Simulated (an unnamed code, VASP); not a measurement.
## AlP: VASP beside the unnamed code

One calculation is typed for both programs; each brings its own data sets. How far apart do they land? The cell is taken from a series of runs on this material, whose earlier steps may have relaxed, scaled, displaced or heated it; both programs get it as it stands.

Method: plane waves, with VASP 6.6.1 beside it; PBE, in the unnamed code.

## Step 1: Starting point

It takes space group F-43m (No. 216, cubic). The conventional cell has a = 5.451 Å, b = 5.451 Å, c = 5.451 Å, α = 90.00°, β = 90.00°, γ = 90.00°. Nearest to Al lie 4 P at 2.36 Å. Nearest to P lie 4 Al at 2.36 Å. Farther neighbours are not listed.

## Step 2: unnamed code: dielectric response, PBE

The unnamed code runs on its default PAW (the set named soft_2) files.

The response to a field tests empty states and converges slowly with the mesh.

Input file input.yaml:

```yaml
crystal:
  lattice:
    - [0.0, 2.7255, 2.7255]
    - [2.7255, 0.0, 2.7255]
    - [2.7255, 2.7255, 0.0]
  atoms:
    - { symbol: Al, position: [0.0, 0.0, 0.0] }
    - { symbol: P, position: [0.25, 0.25, 0.25] }
kpoints:
  mp_grid: { grid: [8, 8, 8] }
hamiltonian:
  xc: pbe
scf:
  occupations: { method: fixed }
dielectric: {}
```

On the command line:

```console
dft run input.yaml --threads 1 --pin off --max-ram 1382MiB --backend cpu --events-out ev --progress --plain --runs-dir out
```

Numbers of over 12 decimals in the logs are rounded to 6 here.

Log:

```text
Engine: dft, aarch64-unknown-linux-gnu
Pseudopotentials: kind: paw
Pseudopotential: Al, paw, valence charge 3, recommended cutoff 420 eV (normal), Al.paw
Pseudopotential: P, paw, valence charge 5, recommended cutoff 420 eV (normal), P.paw
Functional definition: PBE
  parameter kappa = 0.804
  parameter beta = 0.066725
  exchange = pbe_x(kappa = kappa, mu = beta*pi^2/3)
  correlation = pbe_c(beta = beta)
Crystal: 2 atoms, lattice volume = 40.492 Å³
Basis set: ecut = 420 eV, 749 PW (Γ), exchange–correlation on 54×54×54 points (8 copies of the dense FFT grid, shifted against one another)
Bands: 8, of which v1, the nominal top of the filled ones, is band 4 counted from 1 (3 counted from 0)
Symmetry: 24 space group operations
k-points: 95 of 512 (irreducible under 4 space group operations, time reversal used)
Non-local potential: Al, projectors of the file, l = 0: 2, l = 1: 2, l = 2: 1
Non-local potential: P, projectors of the file, l = 0: 2, l = 1: 2, l = 2: 2
PAW form: soft (Blöchl's): semilocal exchange-correlation on the pseudo side does not see the compensation charge
PAW one-centre angular grid: Al, 110 points (default); XC on 64 Gauss nodes
PAW one-centre angular grid: P, 110 points (default); XC on 64 Gauss nodes
Initial density: superposition of atomic densities (neutral atoms: chi_scale 0, normalization atom), corrected by the library's trained network
Initial wavefunctions: pseudopotential atomic-orbital guess
Functional: x = pbe(κ = 0.804, μ = 0.219515), c = pbe(β = 0.066725)
SCF iter   1: F=—  HF=-1294.432819 eV  |F-HF|=—  |Δ(HF+E_count)|=         —  Δρ=1.21e-3  dr2=9.72e-4  ethr=1.77e-3  ⟨swp⟩=5.4  Hψ=5570  notcnv=0  defer=176
preconditioner: auto → none  [insulator: Δε(μ)=1.557 eV  Ē_g=9.995 eV  n_scr=8 (ndim 8)  ℏωp=16.5 eV  f_vac=0.000  ε∞_Penn≈3.7]
SCF iter   2: F=—  HF=-1294.432585 eV  |F-HF|=—  |Δ(HF+E_count)|=   2.33e-4  Δρ=3.71e-4  dr2=4.26e-5  ethr=1.21e-5  ⟨swp⟩=2.7  Hψ=2071  notcnv=0  defer=184
SCF iter   3: F=—  HF=-1294.432638 eV  |F-HF|=—  |Δ(HF+E_count)|=   5.25e-5  Δρ=1.54e-4  dr2=5.94e-6  ethr=5.33e-7  ⟨swp⟩=2.2  Hψ=1116  notcnv=0  defer=180
SCF iter   4: F=—  HF=-1294.432648 eV  |F-HF|=—  |Δ(HF+E_count)|=   9.91e-6  Δρ=2.04e-5  dr2=2.77e-7  ethr=7.43e-8  ⟨swp⟩=2.3  Hψ=1122  notcnv=0  defer=158
SCF iter   5: F=—  HF=-1294.432648 eV  |F-HF|=—  |Δ(HF+E_count)|=   6.73e-7  Δρ=7.10e-6  dr2=3.17e-8  ethr=3.47e-9  ⟨swp⟩=2.1  Hψ=1154  notcnv=0  defer=145
SCF iter   6: F=—  HF=-1294.432648 eV  |F-HF|=—  |Δ(HF+E_count)|=   9.52e-9  Δρ=2.14e-6  dr2=2.72e-9  ethr=3.97e-10  ⟨swp⟩=2.3  Hψ=1037  notcnv=0  defer=146
SCF iter   7: F=-1294.432648 eV  HF=-1294.432648 eV  |F-HF|=1.57e-11  |Δ(HF+E_count)|=  5.66e-10  Δρ=2.28e-7  dr2=2.65e-11  ethr=1.25e-12  ⟨swp⟩=5.4  Hψ=5240  notcnv=0
SCF 1 converged in 7 iterations: F = -1294.432648 eV  dr2 = 2.65e-11
  greatest PAW one-centre occupation: 0.781 electrons in one spin orbital (limit 2), on the P atom at site 1 (counted from 0), in its partial waves of l = 0
DFPT response loops at Γ: preconditioner auto → none (the input reference at scf.mixing.eps_inf says where Resta's filter doesn't serve); β = 0.50; Broyden in place of MSR1
── the response to a field inside a basis, on 8×8×8 k-points: an SCF that follows is theirs, and a resumed run solves both again ──
Bands: 5, of which v1, the nominal top of the filled ones, is band 4 counted from 1 (3 counted from 0)
k-points: 60 of 512 (irreducible under 6 space group operations, time reversal used)
Initial density: handed on by an earlier stage of this run
Initial wavefunctions: pseudopotential atomic-orbital guess (no wavefunctions were taken with the density)
Eigensolver: Dense (60 Hₖ)
SCF iter   1: F=—  HF=-1294.433335 eV  |F-HF|=—  |Δ(HF+E_count)|=         —  Δρ=5.34e-5  dr2=1.07e-6  ethr=1.00e-1
preconditioner: auto → none  [insulator: Δε(μ)=1.773 eV  Ē_g=7.840 eV  n_scr=8 (ndim 8)  ℏωp=16.5 eV  f_vac=0.000  ε∞_Penn≈5.4]
SCF iter   2: F=-1294.433335 eV  HF=-1294.433335 eV  |F-HF|=1.95e-7  |Δ(HF+E_count)|=   2.43e-7  Δρ=2.44e-5  dr2=7.62e-8  ethr=1.34e-8
SCF 1 converged in 2 iterations: F = -1294.433335 eV  dr2 = 7.62e-8
DFPT response loops at Γ: mixed as the last ones told, above
SCF converged after 7 iterations
Free energy (F): -1294.432648 eV
Harris-Foulkes:  -1294.432648 eV  (|F-HF|=1.57e-11)
Internal energy: -1294.432648 eV  (E = F + TS)
E sigma→0 (E₀):  -1294.432648 eV
Fermi energy:    5.092636 eV
--- Per-component energies (eV) ---
  E_band       = 5.127072
  E_kinetic    = 94.104267
  E_local      = -81.848182  (includes V_loc(G=0)·N_el)
  E_nonlocal   = 44.714993
  E_hartree    = 24.890729
  E_xc         = -101.670150
  E_vxc        = -90.229153  (∫ρ·V_xc dr)
  E_paw        = -1036.950391  (= ΣΔE_a)
  E_vpaw       = -11.396277  (= ΣTr[D̂ρ^β])
  E_aug_tail   = 0.000001  (compensation charges beyond the density's cutoff)
  E_ewald      = -237.673915
  E_smearing   = -0.000000  (= −TS)
  E_closure    = -0.000000  (closes the sum)
  Σ components = -1294.432648   (vs F -1294.432648, Δ=0.00e0)
--- Band table (eV; the first three rows and the last of 95) ---
  k-point 0: bands = ["-6.4356", "5.0926", "5.0926", "5.0926", "8.4427", "9.6630", "9.6630", "9.6630"]
  k-point 1: bands = ["-6.2623", "3.8700", "4.9442", "4.9442", "8.8386", "9.9465", "9.9465", "10.2070"]
  k-point 2: bands = ["-5.7746", "1.9138", "4.6496", "4.6496", "8.4444", "10.2485", "10.2485", "12.0605"]
  k-point 94: bands = ["-4.0281", "0.1666", "1.9069", "2.2687", "9.4127", "11.0563", "11.2315", "11.4896"]
--- Dielectric response (ions clamped): 3 representative field directions + reference, inside a basis on a mesh of 512 k-points (Σ response iterations 12) ---
  ε∞ (high-frequency dielectric tensor):
        8.073131     0.000000    -0.000000
        0.000000     8.073131     0.000000
       -0.000000     0.000000     8.073131
  Born effective charges Z* (e; rows j = field, columns β = displacement):
    site 0:
         2.22681    0.00000   -0.00000
         0.00000    2.22681    0.00000
        -0.00000    0.00000    2.22681
    site 1:
        -2.22681   -0.00000    0.00000
        -0.00000   -2.22681   -0.00000
         0.00000   -0.00000   -2.22681
  Z* charge neutrality: 4.129e-4 e pre-enforcement
  solved inside a basis spanned on kpoints, on 8×8×8 k-points, its susceptibility summed on 12×12×12: ε∞ is read to err by 2.2e-2, Z* by 7.6e-3 e (field_mesh: kpoints solves on kpoints); Z* is corrected for what the basis lacks
```

Wall time 16 s (1 thread of Arm Neoverse V2, shared host); peak memory 0.37 GiB.

(Continued in part 2 of 2.)

[Lines on the potential files, build, host, timing and source positions are cut from VASP's logs without a mark.]

[Logs are printed without paths, hosts, clocks, repeated set-up lines and the standing remarks that a program may print on its own settings, such as how far it seeks lower states.]

[Hosts, paths, dates, database ids (printed as entryN), source tags and the programs' standing remarks are cut or masked in the printed files.]

[VASP runs that did not converge can be left out without a line of their own.]
